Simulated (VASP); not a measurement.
# SrAsO3 (Pm-3m) in VASP: further runs

One crystal, SrAsO3, is run at these levels: PBE; tasks: single point.

All numbers are computed with VASP 6.6.1; they aren't measurements. Logs are shortened: lines on timing, memory, paths and dates and some standing lists are left out, and cuts for length are marked.

### 1 Starting point

Symmetry: Pm-3m, No. 221, cubic system. Conventional cell: a = 3.988 Å, b = 3.988 Å, c = 3.988 Å, α = 90.00°, β = 90.00°, γ = 90.00°. Sr (site symmetry m-3m) is surrounded by 12 O at 2.82 Å. As (site symmetry m-3m) is surrounded by 6 O at 1.99 Å. O (site symmetry 4/mmm) is surrounded by 2 As at 1.99 Å.

The cell comes from a database or a generator and needn't be the stable form of this composition.

### 2 Single point, PBE

Contents of INCAR:

```
  PREC = Accurate
  ENCUT = 520
  EDIFF = 1E-6
  ISMEAR = 1
  SIGMA = 0.1
  LREAL = F
  LASPH = T
  NELM = 100
  ALGO = Normal
  ISIF = 2
  LWAVE = F
  LCHARG = T
  GGA = PE
  LELF = T
  LVHAR = T
  NBANDS = 24
```

Contents of KPOINTS:

```
regular mesh
0
Gamma
  6 6 6
```

Contents of POSCAR:

```
SrAsO3
1.0
    3.9880856784      0.0000000000      0.0000000000
    0.0000000000      3.9880856784      0.0000000000
    0.0000000000      0.0000000000      3.9880856784
Sr As O
1 1 3
Direct
    0.0000000000      0.0000000000      0.0000000000
    0.5000000000      0.5000000000      0.5000000000
    0.5000000000      0.5000000000      0.0000000000
    0.5000000000      0.0000000000      0.5000000000
    0.0000000000      0.5000000000      0.5000000000
```

Potentials or basis: VASP PAW PBE potentials, release 64 (Sr_sv, As, O).

Run with:

```sh
$ cat potpaw_PBE.64/Sr_sv/POTCAR potpaw_PBE.64/As/POTCAR potpaw_PBE.64/O/POTCAR > POTCAR
$ mpirun -np 1 vasp_std > vasp.out
```

OUTCAR:

```text
PREC = Accurate
   ENCUT = 520
   EDIFF = 1E-6
   ISMEAR = 1
   LREAL = F
   LASPH = T
   NELM = 100
   ISIF = 2
   GGA = PE

 ion  position               nearest neighbor table
   1  0.000  0.000  0.000-   3 2.82   4 2.82   5 2.82   4 2.82   5 2.82   3 2.82   5 2.82   5 2.82
                             3 2.82   4 2.82   4 2.82   3 2.82   2 3.45   2 3.45   2 3.45   2 3.45
   2  0.500  0.500  0.500-   3 1.99   4 1.99   5 1.99   3 1.99   4 1.99   5 1.99   1 3.45   1 3.45
                             1 3.45   1 3.45   1 3.45   1 3.45   1 3.45   1 3.45
   3  0.500  0.500  0.000-   2 1.99   2 1.99   1 2.82   1 2.82   1 2.82   1 2.82
   4  0.500  0.000  0.500-   2 1.99   2 1.99   1 2.82   1 2.82   1 2.82   1 2.82
   5  0.000  0.500  0.500-   2 1.99   2 1.99   1 2.82   1 2.82   1 2.82   1 2.82

  LATTYP: Found a simple cubic cell.
 ALAT       =     3.9880856784

  Lattice vectors:

 A1 = (   3.9880856784,   0.0000000000,   0.0000000000)
 A2 = (   0.0000000000,   3.9880856784,   0.0000000000)
 A3 = (   0.0000000000,   0.0000000000,   3.9880856784)

Analysis of symmetry for initial positions (statically):
=====================================================================
 Subroutine PRICEL returns:
 Original cell was already a primitive cell.

 Routine SETGRP: Setting up the symmetry group for a
 simple cubic supercell.

 Subroutine GETGRP returns: Found 48 space group operations
 (whereof 48 operations were pure point group operations)
 out of a pool of 48 trial point group operations.

The static configuration has the point symmetry O_h .

Analysis of symmetry for dynamics (positions and initial velocities):
=====================================================================
 Subroutine PRICEL returns:
 Original cell was already a primitive cell.

 Routine SETGRP: Setting up the symmetry group for a
 simple cubic supercell.

 Subroutine GETGRP returns: Found 48 space group operations
 (whereof 48 operations were pure point group operations)
 out of a pool of 48 trial point group operations.

The dynamic configuration has the point symmetry O_h .

 Subroutine INISYM returns: Found 48 space group operations
 (whereof 48 operations are pure point group operations),
 and found     1 'primitive' translations

----------------------------------------------------------------------------------------

[... 94 lines left out ...]
   LREAL  =      F    real-space projection
   EDIFFG = 0.1E-04   stopping-criterion for IOM
   NSW    =      0    number of steps for IOM
   IBRION =     -1    ionic relax: 0-MD 1-quasi-New 2-CG
   NFREE  =      0    steps in history (QN), initial steepest desc. (CG)
   ISIF   =      2    stress and relaxation
   ISYM   =      2    0-nonsym 1-usesym 2-fastsym
   POTIM  = 0.5000    time-step for ionic-motion
   TEBEG  =    0.0;   TEEND  =   0.0 temperature during run
   PSTRESS=    0.0 pullay stress
   NELECT =      33.0000    total number of electrons
   NUPDOWN=      -1.0000    fix difference up-down
   EMIN   =  10.00;   EMAX   =-10.00  energy-range for DOS
   EFERMI =   0.00;   METHOD = LEGACY
   ISMEAR =     1;   SIGMA  =   0.10  broadening in eV -4-tet -1-fermi 0-gaus
   EFERMI_NEDOS =   21; number of points for ismear=-14 and -15
   IALGO  =     38    algorithm
   IMIX   =      4    mixing-type and parameters
     AMIX     =   0.40;   BMIX     =  1.00
     AMIX_MAG =   1.60;   BMIX_MAG =  1.00
  volume/ion in A,a.u.               =      12.69        85.61
  Fermi-wavevector in a.u.,A,eV,Ry     =   1.316684  2.488173 23.587844  1.733658
  Thomas-Fermi vector in A             =   2.446779
   LORBIT       =      0    0 simple, 1 ext, 2 COOP (PROOUT), +10 PAW based schemes
   GGA     = PE    functional components
   LHFCALC =     F    Hartree Fock is set to
   AEXX    =    0.0000 exact exchange contribution
   IVDW    =     0    specifies the selected vdW correction
   LEPSILON=     F    determine dielectric tensor
   LRPA    =     F    only Hartree local field effects (RPA)
 non-spin polarized calculation
 Methfessel and Paxton  Order N= 1 SIGMA  =   0.10
  energy-cutoff  :      520.00
  volume of cell :       63.43
 maximum number of plane-waves:      1743
 NGX is ok and might be reduce to    30
   NGX = 15   NGY = 15   NGZ = 15

 number of electron      32.9999984 magnetization

 Free energy of the ion-electron system (eV)
  ---------------------------------------------------
  ext. energy  EPLUGINS =         0.00000000
  ---------------------------------------------------
  free energy    TOTEN  =       -30.45674697 eV

  energy without entropy =      -30.45315268  energy(sigma->0) =      -30.45554887

 E-fermi :   4.9797     XC(G=0): -10.8612

 val. band max:        4.9676814106   @ k =   0.3333   0.3333   0.1667
 cond. band min:       5.1642918135   @ k =   0.5000   0.1667   0.0000
 fundamental gap:      0.1966104029
 Fermi energy:         4.9797155797

 k-point     1 :       0.0000    0.0000    0.0000
  band No.  band energies     occupation
      1     -29.4466      2.00000
      2     -15.5338      2.00000
      3     -12.7365      2.00000
      4     -12.7365      2.00000
      5     -11.4304      2.00000
      6     -11.4304      2.00000
[... 529 lines left out ...]
     23      11.7343      0.00000
     24      12.8740      0.00000

------------------------ aborting loop because EDIFF is reached ----------------------------------------

  FORCE on cell =-STRESS in cart. coord.  units (eV):
  Direction    XX          YY          ZZ          XY          YZ          ZX
  --------------------------------------------------------------------------------------
  -------------------------------------------------------------------------------------
  Total       -0.4899023     -0.4899023     -0.4899023      0.0000000      0.0000000     -0.0000000
  in kB      -12.3744707    -12.3744707    -12.3744707      0.0000000      0.0000000     -0.0000000
  external PRESSURE =     -12.3744707 kB  Pullay stress =       0.0000000 kB

 VOLUME and BASIS-vectors are now :
 -----------------------------------------------------------------------------
  energy-cutoff  :      520.00
  volume of cell :       63.43
      direct lattice vectors                 reciprocal lattice vectors
     3.988085678  0.000000000  0.000000000     0.250746870  0.000000000  0.000000000
     0.000000000  3.988085678  0.000000000     0.000000000  0.250746870  0.000000000
     0.000000000  0.000000000  3.988085678     0.000000000  0.000000000  0.250746870

 POSITION                                       TOTAL-FORCE (eV/Angst)
 -----------------------------------------------------------------------------------
      0.00000      0.00000      0.00000         0.000000      0.000000      0.000000
      1.99404      1.99404      1.99404         0.000000      0.000000      0.000000
      1.99404      1.99404      0.00000         0.000000      0.000000      0.000000
      1.99404      0.00000      1.99404         0.000000      0.000000      0.000000
      0.00000      1.99404      1.99404         0.000000      0.000000      0.000000
 -----------------------------------------------------------------------------------
    total drift:                                0.000000      0.000000     -0.000000

  FREE ENERGIE OF THE ION-ELECTRON SYSTEM (eV)
  ---------------------------------------------------
  free  energy   TOTEN  =       -30.4567469666 eV

  energy  without entropy=      -30.4531526797  energy(sigma->0) =      -30.45554887
```

Run time: 16 s. Hardware: 1 thread of AMD EPYC 9R45 (Zen 5), shared host; peak memory 0.15 GiB.

Results:

```yaml
Free_energy: -30.4567 eV
Pressure: -1.2 GPa
Band_gap_on_the_k_mesh: none (metal or under the smearing width)
```

Levels at points of the mesh, in eV from the Fermi level:
| k point | band 13 | band 14 | band 15 | band 16 | band 17 | band 18 | band 19 | band 20 |
| --- | --- | --- | --- | --- | --- | --- | --- | --- |
| (0.00, 0.00, 0.00) | -2.66 | -2.66 | -2.37 | -2.37 | -2.37 | 3.89 | 3.89 | 4.57 |
| (0.50, 0.00, 0.00) | -3.13 | -3.13 | -2.80 | -2.80 | -0.06 | 4.89 | 5.60 | 5.66 |
| (0.50, 0.50, 0.00) | -3.58 | -3.40 | -3.40 | -1.67 | 2.09 | 3.84 | 3.84 | 6.09 |
| (0.50, 0.50, 0.50) | -3.56 | -1.59 | -1.59 | -1.59 | 2.33 | 2.33 | 2.33 | 4.10 |

Caveat: an odd number of electrons without spin polarisation forces a metal; a magnetic or distorted state may lie lower.

### 3 Single point, PBE

This run uses another cell than the first one, of 13.44 Å³/atom, 1.059 times its volume.

Contents of INCAR:

```
PREC     = Accurate       # precision mode
ENCUT    = 520            # plane-wave cutoff, eV
EDIFF    = 1E-6           # SCF threshold, eV
ISMEAR   = 1              # smearing method
SIGMA    = 0.1            # smearing width, eV
LREAL    = False          # projectors in reciprocal space
LASPH    = True           # aspherical terms in the spheres
NELM     = 100            # most SCF steps
ALGO     = Fast           # electronic algorithm
ISIF     = 2              # what is computed and relaxed
LWAVE    = False          # write WAVECAR
LCHARG   = True           # write CHGCAR
GGA      = PE             # functional
LELF     = True           # ELF
LVHAR    = True         
NBANDS   = 24             # bands
```

KPOINTS is that of step 2.

POSCAR: that of step 2 with these lines changed.

```diff
@@ -2,5 +2,5 @@
 1.0
-    3.9880856784      0.0000000000      0.0000000000
-    0.0000000000      3.9880856784      0.0000000000
-    0.0000000000      0.0000000000      3.9880856784
+    4.0655435219      0.0000000000      0.0000000000
+    0.0000000000      4.0655435219      0.0000000000
+    0.0000000000      0.0000000000      4.0655435219
 Sr As O
```

Potentials or basis: VASP PAW PBE potentials, release 64 (Sr_sv, As, O).

Run with:

```sh
$ cat potpaw_PBE.64/Sr_sv/POTCAR potpaw_PBE.64/As/POTCAR potpaw_PBE.64/O/POTCAR > POTCAR
$ mpirun -np 1 vasp_std > vasp.out
```

OUTCAR:

```text
PREC = Accurate
   ENCUT = 520
   EDIFF = 1E-6
   ISMEAR = 1
   LREAL = False
   LASPH = True
   NELM = 100
   ISIF = 2
   GGA = PE

 ion  position               nearest neighbor table
   1  0.000  0.000  0.000-   3 2.87   4 2.87   5 2.87   4 2.87   5 2.87   3 2.87   5 2.87   5 2.87
                             3 2.87   4 2.87   4 2.87   3 2.87   2 3.52   2 3.52   2 3.52   2 3.52
   2  0.500  0.500  0.500-   3 2.03   4 2.03   5 2.03   3 2.03   4 2.03   5 2.03   1 3.52   1 3.52
                             1 3.52   1 3.52   1 3.52   1 3.52   1 3.52   1 3.52
   3  0.500  0.500  0.000-   2 2.03   2 2.03   1 2.87   1 2.87   1 2.87   1 2.87
   4  0.500  0.000  0.500-   2 2.03   2 2.03   1 2.87   1 2.87   1 2.87   1 2.87
   5  0.000  0.500  0.500-   2 2.03   2 2.03   1 2.87   1 2.87   1 2.87   1 2.87

  LATTYP: Found a simple cubic cell.
 ALAT       =     4.0655435219

  Lattice vectors:

 A1 = (   4.0655435219,   0.0000000000,   0.0000000000)
 A2 = (   0.0000000000,   4.0655435219,   0.0000000000)
 A3 = (   0.0000000000,   0.0000000000,   4.0655435219)

Analysis of symmetry for initial positions (statically):
=====================================================================
 Subroutine PRICEL returns:
[... 177 lines left out ...]
 cond. band min:       4.2993708517   @ k =   0.5000   0.1667   0.0000
 fundamental gap:      0.2040195294
 Fermi energy:         4.1132456052

 k-point     1 :       0.0000    0.0000    0.0000
  band No.  band energies     occupation
      1     -30.0845      2.00000
      2     -15.6049      2.00000
      3     -13.0726      2.00000
      4     -13.0726      2.00000
      5     -12.0455      2.00000
      6     -12.0455      2.00000
[... 529 lines left out ...]
     23      10.9774      0.00000
     24      12.3283      0.00000

------------------------ aborting loop because EDIFF is reached ----------------------------------------

  FORCE on cell =-STRESS in cart. coord.  units (eV):
  Direction    XX          YY          ZZ          XY          YZ          ZX
  --------------------------------------------------------------------------------------
  -------------------------------------------------------------------------------------
  Total       -3.4073680     -3.4073680     -3.4073680     -0.0000000     -0.0000000      0.0000000
  in kB      -81.2407223    -81.2407223    -81.2407223     -0.0000000     -0.0000000      0.0000000
  external PRESSURE =     -81.2407223 kB  Pullay stress =       0.0000000 kB

 VOLUME and BASIS-vectors are now :
 -----------------------------------------------------------------------------
  energy-cutoff  :      520.00
  volume of cell :       67.20
      direct lattice vectors                 reciprocal lattice vectors
     4.065543522  0.000000000  0.000000000     0.245969572  0.000000000  0.000000000
     0.000000000  4.065543522  0.000000000     0.000000000  0.245969572  0.000000000
     0.000000000  0.000000000  4.065543522     0.000000000  0.000000000  0.245969572

 POSITION                                       TOTAL-FORCE (eV/Angst)
 -----------------------------------------------------------------------------------
      0.00000      0.00000      0.00000         0.000000      0.000000      0.000000
      2.03277      2.03277      2.03277         0.000000      0.000000      0.000000
      2.03277      2.03277      0.00000         0.000000      0.000000      0.000000
      2.03277      0.00000      2.03277         0.000000      0.000000      0.000000
      0.00000      2.03277      2.03277         0.000000      0.000000      0.000000
 -----------------------------------------------------------------------------------
    total drift:                                0.000000      0.000000     -0.000000

  FREE ENERGIE OF THE ION-ELECTRON SYSTEM (eV)
  ---------------------------------------------------
  free  energy   TOTEN  =       -30.3461284372 eV

  energy  without entropy=      -30.3422444767  energy(sigma->0) =      -30.34483378
```

Wall time 22 s (1 thread of AMD EPYC 9R45 (Zen 5), shared host); peak memory 0.15 GiB.

Results:

- Free energy: -30.3461 eV
- Pressure: -8.1 GPa
- Band gap on the k mesh: none (metal or under the smearing width)

Caveat: an odd number of electrons without spin polarisation forces a metal; a magnetic or distorted state may lie lower.

### 4 Single point, PBE

This run uses another cell than the first one, of 11.93 Å³/atom, 0.941 times its volume.

Contents of INCAR:

```
PREC = Accurate
ENCUT = 520
EDIFF = 1E-7
ISMEAR = 1
SIGMA = 0.1
LREAL = F
LASPH = T
NELM = 100
ALGO = Normal
ISIF = 2
LWAVE = F
LCHARG = F
GGA = PE
NBANDS = 24
```

KPOINTS is that of step 3.

POSCAR: that of step 3 with these lines changed.

```diff
@@ -2,5 +2,5 @@
 1.0
-    4.0655435219      0.0000000000      0.0000000000
-    0.0000000000      4.0655435219      0.0000000000
-    0.0000000000      0.0000000000      4.0655435219
+    3.9074961349      0.0000000000      0.0000000000
+    0.0000000000      3.9074961349      0.0000000000
+    0.0000000000      0.0000000000      3.9074961349
 Sr As O
```

Run with:

```sh
$ cat potpaw_PBE.64/Sr_sv/POTCAR potpaw_PBE.64/As/POTCAR potpaw_PBE.64/O/POTCAR > POTCAR
$ mpirun -np 1 vasp_std > vasp.out
```

It took 17 s on 1 thread of AMD EPYC 9R45 (Zen 5), shared host; peak memory 0.16 GiB.

Results (log left out):

```
Free energy            : -30.3741 eV
Pressure               : 8.4 GPa
Band gap on the k mesh : none (metal or under the smearing width)
```

Levels at points of the mesh, in eV from the Fermi level:
| k point | band 12 | band 13 | band 14 | band 15 | band 16 | band 17 | band 18 | band 19 | band 20 | band 21 |
| --- | --- | --- | --- | --- | --- | --- | --- | --- | --- | --- |
| (0.00, 0.00, 0.00) | -3.28 | -3.28 | -3.28 | -2.91 | -2.91 | -2.91 | 3.43 | 3.43 | 4.50 | 5.29 |
| (0.50, 0.00, 0.00) | -4.06 | -3.76 | -3.76 | -3.42 | -3.42 | -0.08 | 5.05 | 5.30 | 5.43 | 6.06 |
| (0.50, 0.50, 0.00) | -4.29 | -4.17 | -3.99 | -3.99 | -2.20 | 2.24 | 3.90 | 3.90 | 5.85 | 6.15 |
| (0.50, 0.50, 0.50) | -4.15 | -4.15 | -2.11 | -2.11 | -2.11 | 2.24 | 2.24 | 2.24 | 4.43 | 6.59 |

Caveat: an odd number of electrons without spin polarisation forces a metal; a magnetic or distorted state may lie lower.

### 5 Overview

```tsv
cell	gap on the mesh (eV)	pressure (GPa)
Pm-3m, 12.69 Å³/atom	none	-1.2
Pm-3m, 13.44 Å³/atom	none	-8.1
Pm-3m, 11.93 Å³/atom	none	8.4
```

Alike in all rows: task single point; level PBE; potentials or basis VASP PAW PBE potentials, release 64 (Sr_sv, As, O); no spin polarisation; k mesh 6 × 6 × 6; cutoff (eV) 520; smearing methfessel-paxton 0.1 eV.

Every run on the cell as given and a fine mesh finds a metal.

Caveats: an odd number of electrons without spin polarisation forces a metal; a magnetic or distorted state may lie lower.

Absolute energies hang on the potentials; compare differences alone.
